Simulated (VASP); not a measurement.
# LaAl2Pt3 (P6/mmm) in VASP: single point with PBEsol

Aim: the single point of LaAl2Pt3 with PBEsol.

All numbers are computed with VASP 6.6.1; they aren't measurements. Logs are shortened: lines on timing, memory, paths and dates and some standing lists are left out, and cuts for length are marked.

## 1. The cell of the first run

It takes space group P6/mmm (No. 191, hexagonal). The conventional cell has a = 5.582 Å, b = 5.582 Å, c = 3.969 Å, α = 90.00°, β = 90.00°, γ = 120.00°. Al (site symmetry -6m2) has 6 Pt at 2.56 Å and 3 Al at 3.22 Å and 3 La at 3.22 Å within 3.4 Å. La (site symmetry 6/mmm) has 6 Al at 3.22 Å and 12 Pt at 3.42 Å and 2 La at 3.97 Å within 4.2 Å. Within 3.5 Å of Pt (site symmetry mmm) lie 4 Al at 2.56 Å and 4 Pt at 2.79 Å and 4 La at 3.42 Å.

## 2. Single point, PBEsol

File INCAR:

```
SYSTEM = LaAl2Pt3
PREC = Accurate
ENCUT = 570
EDIFF = 1E-6
ISMEAR = 0
SIGMA = 0.05
LREAL = Auto
LASPH = .TRUE.
NELM = 200
ALGO = Normal
ISIF = 2
LWAVE = .FALSE.
LCHARG = .FALSE.
GGA = PS
NBANDS = 122
GGA_COMPAT = .FALSE.
LMAXMIX = 6
```

File KPOINTS:

```
regular mesh
0
G
  3 3 3
  0 0 0
```

File POSCAR:

```
LaAl2Pt3
1.0
   -2.7909528837     -4.8340721961      3.9685143096
    5.5819057674      0.0000000000      3.9685143096
   -2.7909528837      4.8340721961      3.9685143096
Al La Pt
6 3 9
Direct
    1.0000000000      0.3333333333      0.6666666667
    0.3333333333      0.6666666667      0.0000000000
    0.6666666667      1.0000000000      0.3333333333
    0.6666666667      0.3333333333      1.0000000000
    1.0000000000      0.6666666667      0.3333333333
    0.3333333333      0.0000000000      0.6666666667
    0.6666666667      0.6666666667      0.6666666667
    1.0000000000      0.0000000000      0.0000000000
    0.3333333333      0.3333333333      0.3333333333
    1.0000000000      0.5000000000      1.0000000000
    0.3333333333      0.8333333333      0.3333333333
    0.6666666667      0.1666666667      0.6666666667
    0.6666666667      0.6666666667      0.1666666667
    1.0000000000      0.0000000000      0.5000000000
    0.3333333333      0.3333333333      0.8333333333
    0.8333333333      0.3333333333      0.3333333333
    0.1666666667      0.6666666667      0.6666666667
    0.5000000000      0.0000000000      1.0000000000
```

Potentials or basis: VASP PAW PBE potentials, release 64 (Al, La, Pt_sv_GW).

Launch:

```sh
cat potpaw_PBE.64/Al/POTCAR potpaw_PBE.64/La/POTCAR potpaw_PBE.64/Pt_sv_GW/POTCAR > POTCAR
mpirun -np 1 vasp_std > vasp.out
```

OUTCAR:

```text
SYSTEM = LaAl2Pt3
   PREC = Accurate
   ENCUT = 570
   EDIFF = 1E-6
   ISMEAR = 0
   LREAL = Auto
   LASPH = .TRUE.
   NELM = 200
   ISIF = 2
   GGA = PS

 ion  position               nearest neighbor table
   1  0.000  0.333  0.667-  15 2.56  12 2.56  14 2.56  10 2.56  16 2.56  17 2.56   6 3.22   8 3.22
                             4 3.22   7 3.22   9 3.22   5 3.22
   2  0.333  0.667  0.000-  17 2.56  11 2.56  18 2.56  10 2.56  13 2.56  15 2.56   6 3.22   8 3.22
                             5 3.22   9 3.22   7 3.22   4 3.22
   3  0.667  0.000  0.333-  13 2.56  16 2.56  14 2.56  18 2.56  11 2.56  12 2.56   4 3.22   5 3.22
                             8 3.22   7 3.22   9 3.22   6 3.22
   4  0.667  0.333  0.000-  16 2.56  12 2.56  18 2.56  10 2.56  13 2.56  15 2.56   3 3.22   8 3.22
                             1 3.22   7 3.22   9 3.22   2 3.22
   5  0.000  0.667  0.333-  13 2.56  11 2.56  14 2.56  10 2.56  16 2.56  17 2.56   3 3.22   8 3.22
                             2 3.22   9 3.22   7 3.22   1 3.22
   6  0.333  0.000  0.667-  15 2.56  17 2.56  14 2.56  18 2.56  11 2.56  12 2.56   1 3.22   2 3.22
                             8 3.22   7 3.22   9 3.22   3 3.22
   7  0.667  0.667  0.667-   1 3.22   4 3.22   3 3.22   6 3.22   5 3.22   2 3.22  10 3.42  14 3.42
                            18 3.42  12 3.42  12 3.42  13 3.42  13 3.42  17 3.42  17 3.42  11 3.42
   8  0.000  0.000  0.000-   1 3.22   2 3.22   4 3.22   5 3.22   3 3.22   6 3.22  11 3.42  12 3.42
                            13 3.42  15 3.42  16 3.42  17 3.42  10 3.42  10 3.42  18 3.42  14 3.42
   9  0.333  0.333  0.333-   2 3.22   5 3.22   3 3.22   6 3.22   1 3.22   4 3.22  10 3.42  14 3.42
[... 5 lines left out ...]
  12  0.667  0.167  0.667-   1 2.56   4 2.56   3 2.56   6 2.56  14 2.79  15 2.79  16 2.79  18 2.79
                             8 3.42   7 3.42   7 3.42   9 3.42
  13  0.667  0.667  0.167-   3 2.56   5 2.56   4 2.56   2 2.56  16 2.79  18 2.79  10 2.79  11 2.79
                             8 3.42   7 3.42   7 3.42   9 3.42
  14  0.000  0.000  0.500-   1 2.56   3 2.56   5 2.56   6 2.56  16 2.79  17 2.79  11 2.79  12 2.79
                             7 3.42   9 3.42   8 3.42   8 3.42
  15  0.333  0.333  0.833-   1 2.56   6 2.56   4 2.56   2 2.56  17 2.79  18 2.79  10 2.79  12 2.79
                             8 3.42   9 3.42   9 3.42   7 3.42
  16  0.833  0.333  0.333-   3 2.56   4 2.56   1 2.56   5 2.56  13 2.79  14 2.79  10 2.79  12 2.79
                             8 3.42   9 3.42   9 3.42   7 3.42
  17  0.167  0.667  0.667-   2 2.56   6 2.56   5 2.56   1 2.56  14 2.79  15 2.79  10 2.79  11 2.79
                             8 3.42   7 3.42   7 3.42   9 3.42
  18  0.500  0.000  0.000-   2 2.56   3 2.56   4 2.56   6 2.56  13 2.79  15 2.79  11 2.79  12 2.79
                             7 3.42   9 3.42   8 3.42   8 3.42

  LATTYP: Found a trigonal (rhomboedric) cell.
 ALAT       =     6.8488522996
 COS(alpha) =     0.0036299621

  Lattice vectors:

 A1 = (  -2.7909528837,  -4.8340721961,   3.9685143096)
 A2 = (   5.5819057674,   0.0000000000,   3.9685143096)
 A3 = (  -2.7909528837,   4.8340721961,   3.9685143096)

Analysis of symmetry for initial positions (statically):
[... 154 lines left out ...]
   IMIX   =      4    mixing-type and parameters
     AMIX     =   0.40;   BMIX     =  1.00
     AMIX_MAG =   1.60;   BMIX_MAG =  1.00
  volume/ion in A,a.u.               =      17.85       120.44
  Fermi-wavevector in a.u.,A,eV,Ry     =   1.427534  2.697648 27.726672  2.037853
  Thomas-Fermi vector in A             =   2.547693
   LORBIT       =      0    0 simple, 1 ext, 2 COOP (PROOUT), +10 PAW based schemes
   GGA     = PS    functional components
   LHFCALC =     F    Hartree Fock is set to
   AEXX    =    0.0000 exact exchange contribution
   IVDW    =     0    specifies the selected vdW correction
   LEPSILON=     F    determine dielectric tensor
   LRPA    =     F    only Hartree local field effects (RPA)
 non-spin polarized calculation
 Gauss-broadening in eV      SIGMA  =   0.05
  energy-cutoff  :      570.00
  volume of cell :      321.25
 maximum number of plane-waves:      9944
 NGX is ok and might be reduce to    54
   NGX = 27   NGY = 27   NGZ = 27

 number of electron     212.9999985 magnetization

 Free energy of the ion-electron system (eV)
  ---------------------------------------------------
  ext. energy  EPLUGINS =         0.00000000
  ---------------------------------------------------
  free energy    TOTEN  =      -122.78122225 eV

  energy without entropy =     -122.77082820  energy(sigma->0) =     -122.77602523

 E-fermi :   9.8297     XC(G=0): -12.0377

 val. band max:        9.8027542111   @ k =  -0.3333   0.3333   0.0000
 cond. band min:       9.8970143921   @ k =   0.3333   0.0000   0.0000
 fundamental gap:      0.0942601810
 Fermi energy:         9.8297454004

 k-point     1 :       0.0000    0.0000    0.0000
  band No.  band energies     occupation
      1     -89.2729      2.00000
      2     -89.2656      2.00000
      3     -89.2656      2.00000
      4     -89.2656      2.00000
      5     -89.2656      2.00000
      6     -89.2580      2.00000
[... 715 lines left out ...]
    117      11.5647      0.00000
    118      11.6696      0.00000
 [bands above 118 left out]

------------------------ aborting loop because EDIFF is reached ----------------------------------------

  FORCE on cell =-STRESS in cart. coord.  units (eV):
  Direction    XX          YY          ZZ          XY          YZ          ZX
  --------------------------------------------------------------------------------------
  -------------------------------------------------------------------------------------
  Total       -1.7338357     -1.7338357     -1.1530170      0.0000000      0.0000000     -0.0000000
  in kB       -8.6471639     -8.6471639     -5.7504452      0.0000000      0.0000000     -0.0000000
  external PRESSURE =      -7.6815910 kB  Pullay stress =       0.0000000 kB

 VOLUME and BASIS-vectors are now :
 -----------------------------------------------------------------------------
  energy-cutoff  :      570.00
  volume of cell :      321.25
      direct lattice vectors                 reciprocal lattice vectors
    -2.790952884 -4.834072196  3.968514310    -0.059716761 -0.103432464  0.083994489
     5.581905767  0.000000000  3.968514310     0.119433522  0.000000000  0.083994489
    -2.790952884  4.834072196  3.968514310    -0.059716761  0.103432464  0.083994489

 POSITION                                       TOTAL-FORCE (eV/Angst)
 -----------------------------------------------------------------------------------
     -0.00000      3.22271      3.96851         0.000000      0.000000     -0.000000
      2.79095     -1.61136      3.96851         0.000000      0.000000     -0.000000
     -2.79095     -1.61136      3.96851         0.000000      0.000000     -0.000000
     -0.00000     -3.22271      3.96851        -0.000000      0.000000     -0.000000
      2.79095      1.61136      3.96851        -0.000000      0.000000     -0.000000
     -2.79095      1.61136      3.96851        -0.000000      0.000000     -0.000000
[... 10 lines left out ...]
      1.39548      2.41704      5.95277         0.000000      0.000000     -0.000000
     -1.39548     -2.41704      1.98426        -0.000000      0.000000     -0.000000
 -----------------------------------------------------------------------------------
    total drift:                                0.000000     -0.000000     -0.000000

  FREE ENERGIE OF THE ION-ELECTRON SYSTEM (eV)
  ---------------------------------------------------
  free  energy   TOTEN  =      -122.7812222529 eV

  energy  without entropy=     -122.7708282009  energy(sigma->0) =     -122.77602523
```

OSZICAR:

```text
N       E                     dE             d eps       ncg     rms          rms(c)
DAV:   1     0.499889444992E+04    0.49989E+04   -0.10502E+05  2080   0.272E+03
DAV:   2     0.945935846271E+03   -0.40530E+04   -0.39047E+04  1872   0.925E+02
DAV:   3     0.689949290427E+02   -0.87694E+03   -0.82682E+03  1656   0.368E+02
[... 45 lines left out ...]
DAV:  49    -0.122781206815E+03   -0.22528E-04   -0.11043E-04  2320   0.299E-02    0.172E-02
DAV:  50    -0.122781212442E+03   -0.56277E-05   -0.31996E-05  2240   0.181E-02    0.138E-02
DAV:  51    -0.122781220784E+03   -0.83420E-05   -0.53030E-05  2136   0.319E-02    0.940E-03
DAV:  52    -0.122781221686E+03   -0.90116E-06   -0.19100E-05  2120   0.166E-02    0.453E-03
DAV:  53    -0.122781222253E+03   -0.56726E-06   -0.66288E-06  1736   0.120E-02
   1 F= -.12278122E+03 E0= -.12277603E+03  d E =-.103941E-01
```

stdout:

```text
POSCAR found type information on POSCAR AlLaPt
 POSCAR found :  3 types and      18 ions
 scaLAPACK will be used
 -----------------------------------------------------------------------------
|                                                                             |
|                                                                             |
|     You enforced a specific xc type in the INCAR file but a different       |
|     I HOPE YOU KNOW WHAT YOU ARE DOING!                                     |
|                                                                             |
 -----------------------------------------------------------------------------

 LDA part: xc-table for (Slater+PW92), standard interpolation
 POSCAR, INCAR and KPOINTS ok, starting setup
 FFT: planning ... GRIDC
 FFT: planning ... GRID_SOFT
 FFT: planning ... GRID
 WAVECAR not read
 entering main loop
```

Run time: 42 min. Hardware: 1 thread of Intel Xeon Platinum 8488C (Sapphire Rapids), shared host; peak memory 0.53 GiB.

Results:

| Property | Result |
| --- | --- |
| Free energy | -122.7812 eV |
| Pressure | -0.8 GPa |
| Band gap on the k mesh | zero (an odd number of electrons rules out a gap without spin polarisation) |

Stress tensor (GPa, compression positive):
```
-0.86  0.00  0.00
 0.00 -0.86  0.00
 0.00  0.00 -0.58
```

Caveat: the PAW data sets were made with another functional, which shifts forces and pressure a little; spin-orbit coupling is left out, which moves the levels of the heavy elements.

The gap in the log of VASP goes by the Fermi energy; the results here count the filled bands.